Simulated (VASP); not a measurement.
A run of VASP 6.6.1:

File INCAR:

```
SYSTEM = LaGa3Cu
  PREC = Accurate
  ENCUT = 520
  EDIFF = 1E-7
  ISMEAR = -1
  SIGMA = 0.05
  LREAL = .False.
  LASPH = .True.
  NELM = 80
  ALGO = Normal
  ISIF = 2
  LWAVE = .False.
  LCHARG = .False.
  GGA = PE
  NBANDS = 38
```

KPOINTS

```
regular mesh
0
Gamma
  9 9 9
  0 0 0
```

POSCAR

```
LaGa3Cu
1.0
   -2.1418500000      2.1418500000      5.2241000000
    2.1418500000     -2.1418500000      5.2241000000
    2.1418500000      2.1418500000     -5.2241000000
La Ga Cu
1 3 1
Direct
    0.1336000000      0.1336000000      0.0000000000
    0.7515000000      0.7515000000      0.0000000000
    0.3827000000      0.8827000000      0.5000000000
    0.8827000000      0.3827000000      0.5000000000
    0.5204000000      0.5204000000      0.0000000000
```

Potentials or basis: VASP PAW PBE potentials, release 64 (La, Ga_d, Cu).

The run is started by

```console
$ cat potpaw_PBE.64/La/POTCAR potpaw_PBE.64/Ga_d/POTCAR potpaw_PBE.64/Cu/POTCAR > POTCAR
$ mpirun -np 1 vasp_std > vasp.out
```

Hardware: 1 thread of AMD EPYC 9R14 (Zen 4), on a shared host.

Question: Estimate the wall time of this run.

Answer: Wall time 9.1 min on 1 thread of AMD EPYC 9R14 (Zen 4), with other jobs on the host, peak memory 0.5 GiB. Counts: scf iterations 19, k points 75.
